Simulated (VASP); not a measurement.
A run of VASP 6.6.1 is set up as follows.

The input INCAR:

```
ALGO = Normal
DIPOL = 0.5 0.5 0.500
EDIFF = 1E-7
ENCUT = 520
GGA = PE
IDIPOL = 3
ISIF = 2
ISMEAR = 0
ISPIN = 2
KPAR = 4
LASPH = T
LCHARG = F
LDIPOL = T
LMAXMIX = 4
LORBIT = 11
LREAL = F
LVACPOTAV = T
LVHAR = T
LWAVE = F
MAGMOM = 3 3 0 0 0 0
NBANDS = 38
NELM = 120
PREC = Accurate
SIGMA = 0.05
```

File KPOINTS:

```
k-points
0
Gamma
  14 12 1
```

File POSCAR:

```
CrClO                                   
1.0
    3.1900756200      0.0000000000      0.0000000000
    0.0000000000      3.8665605400      0.0000000000
    0.0000000000      0.0000000000     23.0669588340
  Cr              Cl              O             
     2     2     2
Direct
     0.5000000000000000    0.5000000000000000    0.4627030077750362
     0.0000000000000000    0.0000000000000000    0.5372969922249640
     0.0000000000000000    0.5000000000000000    0.3889173590621189
     0.5000000000000000    0.0000000000000000    0.6110826409378812
     0.5000000000000000    0.0000000000000000    0.4822262927312912
     0.0000000000000000    0.5000000000000000    0.5177737072687086
```

Potentials or basis: VASP PAW PBE potentials, release 64 (Cr_pv, Cl, O).

The run is started by

```console
$ cat potpaw_PBE.64/Cr_pv/POTCAR potpaw_PBE.64/Cl/POTCAR potpaw_PBE.64/O/POTCAR > POTCAR
$ mpirun -np 4 vasp_std > vasp.out
```

**Question.** Estimate the net moment.

**Answer.** 6.00 μB per cell.

**Question.** Estimate the band gap on the k mesh.

**Answer.** 0.71 eV, indirect (least direct gap 0.85 eV).

**Question.** Predict the site moments.

**Answer.** Cr +2.85; Cl +0.00; O -0.01 μB.

Caveat: only a ferromagnetic start was run, and an antiferromagnetic order may lie lower in energy. PBE gaps usually lie below the measured ones, often by a third to a half.

Run time: the PBE single point behind this (6 atoms in its input) took 5.7 min (wall time) on 4 MPI ranks of Intel Xeon 6975P-C (Granite Rapids). The host was shared, so the time is rough.
